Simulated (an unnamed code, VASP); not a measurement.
# Cross-check of Si between VASP and the unnamed code

Wanted: the spread between two codes on one cell, functional and k mesh. The start cell is built, not measured: As first built, before any earlier steps moved the atoms (in the runner's words): it takes the SiGe structure with some of its atoms replaced by other elements, volume scaled by an estimate. The cell is taken from a series of VASP runs on this material, whose earlier steps may have relaxed, scaled or displaced it; both programs get it as it stands.

Method: plane waves, with VASP 6.6.1 beside it; band structure at r2SCAN and single point at r2SCAN, in the unnamed code.

### Step 1. The structure

The structure is cubic, space group Fd-3m (No. 227). The conventional cell has a = 5.440 Å, b = 5.440 Å, c = 5.440 Å, α = 90.00°, β = 90.00°, γ = 90.00°. Nearest to Si lie 4 Si at 2.36 Å. As first built, before any earlier steps moved the atoms (in the runner's words): sites of the SiGe structure (space group 216) filled with other elements, volume scaled by an estimate.

### Step 2. The unnamed code: band structure, r2SCAN

The unnamed code runs on its default PAW (the set named soft_2) files.

The same path points are solved in both programs, so levels can be compared one by one.

The input, input.yaml:

```yaml
crystal:
  lattice:
    - [0.0, 2.7200099955, 2.7200099955]
    - [2.7200099955, 0.0, 2.7200099955]
    - [2.7200099955, 2.7200099955, 0.0]
  atoms:
    - { symbol: Si, position: [0.5, 0.5, 0.5] }
    - { symbol: Si, position: [0.75, 0.75, 0.75] }
hamiltonian:
  xc: r2scan
  pseudopotentials: { kind: paw }
kpoints:
  mp_grid: { grid: [7, 7, 7] }
  band_path:
    path:
      - [0.0, 0.0, 0.0]
      - [0.16667, 0.0, 0.16667]
      - [0.33333, 0.0, 0.33333]
      - [0.43333, 0.0, 0.43333]
      - [0.5, 0.0, 0.5]
      - [0.5, 0.08333, 0.58333]
      - [0.5, 0.18333, 0.68333]
      - [0.5, 0.25, 0.75]
      - [0.45, 0.3, 0.75]
      - [0.40833, 0.34167, 0.75]
      - [0.35, 0.35, 0.7]
      - [0.225, 0.225, 0.45]
      - [0.075, 0.075, 0.15]
      - [0.03333, 0.03333, 0.03333]
      - [0.23333, 0.23333, 0.23333]
      - [0.4, 0.4, 0.4]
      - [0.51667, 0.46667, 0.51667]
      - [0.55833, 0.38333, 0.55833]
      - [0.60833, 0.28333, 0.60833]
      - [0.60833, 0.25, 0.64167]
      - [0.55833, 0.25, 0.69167]
      - [0.51667, 0.25, 0.73333]
      - [0.5, 0.3, 0.7]
      - [0.5, 0.38333, 0.61667]
      - [0.5, 0.48333, 0.51667]
      - [0.475, 0.475, 0.55]
      - [0.425, 0.425, 0.65]
      - [0.38333, 0.38333, 0.73333]
      - [0.59167, 0.18333, 0.59167]
      - [0.55, 0.1, 0.55]
      - [0.5, 0.0, 0.5]
    npoints: 1
scf:
  occupations: { method: fermi_dirac, width: 0.05 }
  n_extra_bands: 7
output:
  forces: true
  stress: true
  eigenvalues: true
```

Run with:

```bash
> dft run input.yaml --threads 2 --pin off --max-ram 4608MiB --backend cpu --events-out ev --progress --plain --runs-dir out
```

Numbers of over 12 decimals in the logs are rounded to 6 here.

The log of the run:

```text
scf.n_extra_bands = 7 over 4 filled bands (N_el = 8.0): the run solves 11 bands
Engine: dft, aarch64-unknown-linux-gnu
Pseudopotentials: kind: paw
Pseudopotential: Si, paw, valence charge 4, recommended cutoff 500 eV (meta_gga), Si.paw
Functional definition: r2SCAN
  parameter k0 = 0.174
  parameter k1 = 0.065
  parameter a1 = 4.9479
  exchange = r2scan_x(k0 = k0, k1 = k1, a1 = a1)
  correlation = r2scan_c
Crystal: 2 atoms, lattice volume = 40.248 Å³
Basis set: ecut = 500 eV, 965 PW (Γ), exchange–correlation on 120×120×120 points (64 copies of the dense FFT grid, shifted against one another)
Bands: 11, of which v1, the nominal top of the filled ones, is band 4 counted from 1 (3 counted from 0)
Symmetry: 48 space group operations
Space group: Fd-3m (ITA 227), of the structure as read, at distance tolerance 3.4e-5 Å
k-points: 20 of 343
Non-local potential: Si, projectors of the file, l = 0: 2, l = 1: 2, l = 2: 2
PAW form: soft (Blöchl's): semilocal exchange-correlation on the pseudo side does not see the compensation charge
PAW frozen core: Si, regenerated for the run's functional (the file was generated under x = pbe(κ = 0.804, μ = 0.219515), c = pbe(β = 0.066725))
PAW one-centre angular grid: Si, 302 points (default); XC on 160 Gauss nodes
Initial density: superposition of atomic densities (neutral atoms: chi_scale 0, normalization atom), corrected by the library's trained network
Initial wavefunctions: pseudopotential atomic-orbital guess
Functional: x = r2scan, c = r2scan; τ floored in thin density (d = 2e-4 eV/Å³)
SCF iter   1: F=—  HF=-1278.109577 eV  |F-HF|=—  |Δ(HF+E_count)|=         —  Δρ=3.17e-3  dr2=3.01e-3  dr2_τ=1.23e-2  ethr=1.77e-3  ⟨swp⟩=5.8  Hψ=1750  notcnv=0  defer=4
preconditioner: auto → none  [insulator: Δε(μ)=0.735 eV  Ē_g=12.580 eV  σ=0.050 eV  W_gap=1.00  n_scr=8 (ndim 8)  ℏωp=16.6 eV  f_vac=0.000  D(μ)=0.00/eV (n_scr^D=0)  ε∞_Penn≈2.7]
SCF iter   2: F=—  HF=-1278.125041 eV  |F-HF|=—  |Δ(HF+E_count)|=   1.55e-2  Δρ=1.88e-3  dr2=9.43e-4  dr2_τ=5.12e-6  ethr=3.76e-5  ⟨swp⟩=2.0  Hψ=563  notcnv=0  defer=37
SCF iter   3: F=—  HF=-1278.125013 eV  |F-HF|=—  |Δ(HF+E_count)|=   2.88e-5  Δρ=2.46e-4  dr2=1.37e-5  dr2_τ=6.26e-7  ethr=1.18e-5  ⟨swp⟩=1.1  Hψ=186  notcnv=0  defer=37
SCF iter   4: F=—  HF=-1278.125023 eV  |F-HF|=—  |Δ(HF+E_count)|=   9.98e-6  Δρ=5.33e-5  dr2=4.70e-7  dr2_τ=6.92e-9  ethr=1.72e-7  ⟨swp⟩=2.1  Hψ=260  notcnv=0  defer=37
iter 5 did not close the SCF: its close was put off for the readings that it lacked (scf_convergence_deferred on its scf_iter line)
SCF iter   5: F=-1278.125023 eV  HF=-1278.125023 eV  |F-HF|=9.42e-9  |Δ(HF+E_count)|=   8.15e-7  Δρ=7.98e-6  dr2=1.29e-8  dr2_τ=7.34e-11  ethr=5.88e-9  ⟨swp⟩=2.0  Hψ=263  notcnv=0  defer=37
SCF iter   6: F=-1278.125023 eV  HF=-1278.125023 eV  |F-HF|=1.33e-10  |Δ(HF+E_count)|=   1.07e-8  Δρ=5.64e-7  dr2=7.79e-11  dr2_τ=1.90e-12  ethr=1.61e-10  ⟨swp⟩=7.0  Hψ=1152  notcnv=0
SCF 1 converged in 6 iterations: F = -1278.125023 eV  dr2 = 7.79e-11
  greatest PAW one-centre occupation: 0.643 electrons in one spin orbital (limit 2), on the Si atom at site 1 (counted from 0), in its partial waves of l = 0
NSCF: frozen V_eff on 31 k-points
SCF converged after 6 iterations
Free energy (F): -1278.125023 eV
Harris-Foulkes:  -1278.125023 eV  (|F-HF|=1.33e-10)
Internal energy: -1278.125013 eV  (E = F + TS)
E sigma→0 (E₀):  -1278.125018 eV
Entropy (-TS):   -0.000010 eV (-0.005 meV/atom)
Fermi energy:    6.469522 eV
--- Per-component energies (eV) ---
  E_band       = 6.583939
  E_kinetic    = 80.920991
  E_local      = -53.677199  (includes V_loc(G=0)·N_el)
  E_nonlocal   = 50.020435
  E_hartree    = 14.982700
  E_xc         = -103.049147
  E_vxc        = -99.536871  (∫ρ·V_xc dr)
  E_paw        = -1039.029651  (= ΣΔE_a)
  E_vpaw       = -5.001480  (= ΣTr[D̂ρ^β])
  E_aug_tail   = 0.000008  (compensation charges beyond the density's cutoff)
  E_vtau       = 3.892684  (kinetic-family band-sum trace: ∫τ·v_τ [+ j·A + Jᵃ·Aᵃ] dr)
  E_ewald      = -228.140285
  E_core_change = -0.152866  (= ΣΔE_core)
  E_smearing   = -0.000010  (= −TS)
  E_closure    = 0.000000  (closes the sum)
  Σ components = -1278.125023   (vs F -1278.125023, Δ=0.00e0)
--- Forces (eV/Å), atoms counted from 1 ---
  atom   1  Si    -0.00000000     0.00000000     0.00000000
  atom   2  Si    -0.00000000     0.00000000     0.00000000
  max |Σ_I F_I| component: 6.48e-17 eV/Å
--- Stress (GPa, compression-positive) ---
        0.249199      -0.000000       0.000000
       -0.000000       0.249199       0.000000
        0.000000       0.000000       0.249199
  P = ⅓ Tr σ = 0.2492 GPa (2.492 kbar)
--- Band table (eV; the first three rows and the last of 20) ---
  k-point 0: bands = [-6.3963, 6.1033, 6.1033, 6.1033, 8.8429, 8.8429, 8.8429, 10.0193, ... 3 higher]
  k-point 1: bands = [-6.1173, 4.1188, 5.7260, 5.7260, 8.8263, 9.3944, 9.3944, 11.6518, ... 3 higher]
  k-point 2: bands = [-5.3136, 1.3801, 5.1788, 5.1788, 8.3198, 9.8755, 9.8755, 13.9848, ... 3 higher]
  k-point 19: bands = [-2.4739, -1.3420, 1.6904, 2.8704, 9.1077, 11.2890, 12.1739, 12.3141, ... 3 higher]
```

Elapsed: 1.7 s, on 2 threads of Arm Neoverse V2, shared host; peak memory 0.37 GiB; 2.8 s of CPU time.

### Step 3. VASP: band structure, r2SCAN

The same cell, functional, mesh and smearing now go to VASP, with its own data sets and cutoff.

Lines of VASP's logs that name or quote its potential files are left out.

The input, INCAR:

```
SYSTEM = Si
PREC = Accurate
ENCUT = 400
EDIFF = 1E-06
NELM = 100
ISMEAR = -1
SIGMA = 0.05
LREAL = .FALSE.
ALGO = Normal
METAGGA = R2SCAN
LASPH = .TRUE.
LORBIT = 11
LWAVE = .FALSE.
LCHARG = .FALSE.
```

The input, POSCAR:

```
Si
1.0
    0.0000000000      2.7200099955      2.7200099955
    2.7200099955      0.0000000000      2.7200099955
    2.7200099955      2.7200099955      0.0000000000
Si
2
Direct
    0.5000000000      0.5000000000      0.5000000000
    0.7500000000      0.7500000000      0.7500000000
```

The input, KPOINTS:

```
Automatic mesh
0
Gamma
7 7 7
0 0 0
```

The input, KPOINTS_OPT:

```
Line mode
16
Line-mode
Reciprocal
  0.00000000   0.00000000   0.00000000 GAMMA
  0.50000000   0.00000000   0.50000000 X

  0.50000000   0.00000000   0.50000000 X
  0.50000000   0.25000000   0.75000000 W

  0.50000000   0.25000000   0.75000000 W
  0.37500000   0.37500000   0.75000000 K

  0.37500000   0.37500000   0.75000000 K
  0.00000000   0.00000000   0.00000000 GAMMA

  0.00000000   0.00000000   0.00000000 GAMMA
  0.50000000   0.50000000   0.50000000 L

  0.50000000   0.50000000   0.50000000 L
  0.62500000   0.25000000   0.62500000 U

  0.62500000   0.25000000   0.62500000 U
  0.50000000   0.25000000   0.75000000 W

  0.50000000   0.25000000   0.75000000 W
  0.50000000   0.50000000   0.50000000 L

  0.50000000   0.50000000   0.50000000 L
  0.37500000   0.37500000   0.75000000 K

  0.62500000   0.25000000   0.62500000 U
  0.50000000   0.00000000   0.50000000 X
```

PAW data sets: Si (PBE family, release 64).

Run with:

```bash
> mpirun -np 1 vasp_std
```

The log of the run:

```text
[banner, memory and clock lines left out]
running    1 mpi-ranks, on    1 nodes
 distrk:  each k-point on    1 cores,    1 groups
 distr:  one band on    1 cores,    1 groups

 POSCAR found type information on POSCAR Si
 POSCAR found :  1 types and       2 ions
|                                                                             |
|               ----> ADVICE to this user running VASP <----                  |
|                                                                             |
|     You enforced a specific xc type in the INCAR file but a different       |
|     [... a line on the potential file left out ...]
|     I HOPE YOU KNOW WHAT YOU ARE DOING!                                     |
|                                                                             |

 LDA part: xc-table for (None), standard interpolation
 POSCAR, INCAR and KPOINTS ok, starting setup
 FFT: planning ... GRIDC
 FFT: planning ... GRID_SOFT
 FFT: planning ... GRID
 WAVECAR not read
 entering main loop
       N       E                     dE             d eps       ncg     rms          rms(c)
DAV:   1    -0.259051732744E+01   -0.25905E+01   -0.30446E+03   320   0.677E+02
DAV:   2    -0.185248839585E+02   -0.15934E+02   -0.15624E+02   520   0.777E+01
DAV:   3    -0.187093107035E+02   -0.18443E+00   -0.18443E+00   392   0.108E+01
DAV:   4    -0.187100816275E+02   -0.77092E-03   -0.77092E-03   528   0.762E-01
DAV:   5    -0.187100819278E+02   -0.30028E-06   -0.30031E-06   424   0.133E-02    0.600E+00
DAV:   6    -0.175461189439E+02    0.11640E+01   -0.14217E-01   392   0.281E+00    0.414E+00
DAV:   7    -0.175439024259E+02    0.22165E-02   -0.15992E-01   392   0.254E+00    0.319E-01
DAV:   8    -0.175428706792E+02    0.10317E-02   -0.49816E-03   392   0.501E-01    0.380E-01
DAV:   9    -0.175429918335E+02   -0.12115E-03   -0.32243E-04   464   0.186E-01    0.631E-02
DAV:  10    -0.175430081524E+02   -0.16319E-04   -0.54061E-06   432   0.231E-02    0.688E-03
DAV:  11    -0.175430128966E+02   -0.47443E-05   -0.96461E-07   368   0.871E-03    0.276E-03
DAV:  12    -0.175430128797E+02    0.16960E-07   -0.43733E-08   232   0.170E-03
   1 F= -.17543013E+02 E0= -.17543008E+02  d E =-.880051E-05
 Start KPOINTS_OPT (optional k-point list driver)
k-point batch [1-20\160]
       N       E                     dE             ncg
DAV:   1     0.543069461537E+03   -0.27675E+04      320
DAV:   2     0.154455396890E+03   -0.38861E+03      504
DAV:   3     0.149091422229E+03   -0.53640E+01      472
DAV:   4     0.149070488819E+03   -0.20933E-01      552
DAV:   5     0.149070455760E+03   -0.33059E-04      480
DAV:   6     0.149070455714E+03   -0.46179E-07      512
[...]
k-point batch [141-160\160]
       N       E                     dE             ncg
DAV:   1     0.335278205868E+03   -0.52138E+04      320
DAV:   2     0.276815196716E+01   -0.33251E+03      432
DAV:   3    -0.144917975546E+01   -0.42173E+01      512
DAV:   4    -0.145698507992E+01   -0.78053E-02      560
DAV:   5    -0.145698639237E+01   -0.13124E-05      520
DAV:   6    -0.145698639420E+01   -0.18269E-08      568
```

Hardware: 1 MPI rank of AMD EPYC 7R43 (Zen 3), shared host.

From OUTCAR (step 3):

```text
ion  position               nearest neighbor table
   1  0.500  0.500  0.500-   2 2.36   2 2.36   2 2.36   2 2.36
   2  0.750  0.750  0.750-   1 2.36   1 2.36   1 2.36   1 2.36

  LATTYP: Found a face centered cubic cell.
 ALAT       =     5.4400199910

 Subroutine GETGRP returns: Found 48 space group operations
 (whereof 24 operations were pure point group operations)

The static configuration has the point symmetry T_d .
 The point group associated with its full space group is O_h .

 Found     20 irreducible k-points:

   k-points           NKPTS =     20   k-points in BZ     NKDIM =     20   number of bands    NBANDS=      8

   dimension x,y,z NGX =    28 NGY =   28 NGZ =   28
   dimension x,y,z NGXF=    56 NGYF=   56 NGZF=   56

   ENCUT  =  400.0 eV  29.40 Ry    5.42 a.u.   6.27  6.27  6.27*2*pi/ulx,y,z

   NELECT =       8.0000    total number of electrons

 k-points in reciprocal lattice and weights: Automatic mesh
   0.00000000  0.00000000  0.00000000       0.003
   0.14285714  0.00000000  0.00000000       0.023
   0.28571429  0.00000000  0.00000000       0.023
   0.42857143  0.00000000  0.00000000       0.023
   0.14285714  0.14285714  0.00000000       0.017
   0.28571429  0.14285714  0.00000000       0.070
   0.42857143  0.14285714  0.00000000       0.070
  -0.42857143  0.14285714  0.00000000       0.070
  -0.28571429  0.14285714  0.00000000       0.070
[...]
-0.42857143  0.42857143  0.14285714       0.070
  -0.28571429  0.42857143  0.14285714       0.070

 average (electrostatic) potential at core
       1 -86.2280       2 -86.2280

 E-fermi :   6.0622

 k-point     1 :       0.0000    0.0000    0.0000
  band No.  band energies     occupation
      1      -6.8015      2.00000
      2       5.6884      1.99887
      3       5.6884      1.99887
      4       5.6884      1.99887
      5       8.4440      0.00000
      6       8.4440      0.00000
      7       8.4440      0.00000
      8       9.6144      0.00000

 k-point     2 :       0.1429    0.0000    0.0000
  band No.  band energies     occupation
      1      -6.5226      2.00000
      2       3.7086      2.00000
      3       5.3126      2.00000
      4       5.3126      2.00000
      5       8.4252      0.00000
      6       8.9945      0.00000
      7       8.9945      0.00000
      8      11.2440      0.00000

 k-point     3 :       0.2857    0.0000    0.0000
  band No.  band energies     occupation
      1      -5.7191      2.00000
      2       0.9720      2.00000
      3       4.7663      2.00000
      4       4.7663      2.00000
      5       7.9182      0.00000
      6       9.4767      0.00000
      7       9.4767      0.00000
      8      13.5981      0.00000

  Total        0.0016718      0.0016718      0.0016718      0.0000000      0.0000000      0.0000000
  in kB        0.0665524      0.0665524      0.0665524      0.0000000      0.0000000      0.0000000
  external PRESSURE =       0.0665524 kB  Pullay stress =       0.0000000 kB

  energy-cutoff  :      400.00
  volume of cell :       40.25
      direct lattice vectors                 reciprocal lattice vectors
     0.000000000  2.720009995  2.720009995    -0.183822854  0.183822854  0.183822854
     2.720009995  0.000000000  2.720009995     0.183822854 -0.183822854  0.183822854
     2.720009995  2.720009995  0.000000000     0.183822854  0.183822854 -0.183822854

 POSITION                                       TOTAL-FORCE (eV/Angst)
 -----------------------------------------------------------------------------------
      2.72001      2.72001      2.72001         0.000000     -0.000000      0.000000
      4.08001      4.08001      4.08001        -0.000000      0.000000     -0.000000
 -----------------------------------------------------------------------------------
    total drift:                                0.000000      0.000000     -0.000000

  FREE ENERGIE OF THE ION-ELECTRON SYSTEM (eV)
  ---------------------------------------------------
  free  energy   TOTEN  =       -17.5430128797 eV

  energy  without entropy=      -17.5430040792  energy(sigma->0) =      -17.54300848

 total charge
# of ion       s       p       d       tot
------------------------------------------
    1        0.744   0.963   0.000   1.707
    2        0.744   0.963   0.000   1.707
--------------------------------------------------
tot          1.488   1.925   0.000   3.414

[... 3 further parts left out ...]
```

The run ends at a pressure of 0.01 GPa.

[end of part 1 of 2]

[Lines on the potential files, build, host, timing and source positions are cut from VASP's logs without a mark.]

[Logs are printed without paths, hosts, clocks, repeated set-up lines and the standing remarks that a program may print on its own settings, such as how far it seeks lower states.]

[Hosts, paths, dates, database ids (printed as entryN), source tags and the programs' standing remarks are cut or masked in the printed files.]
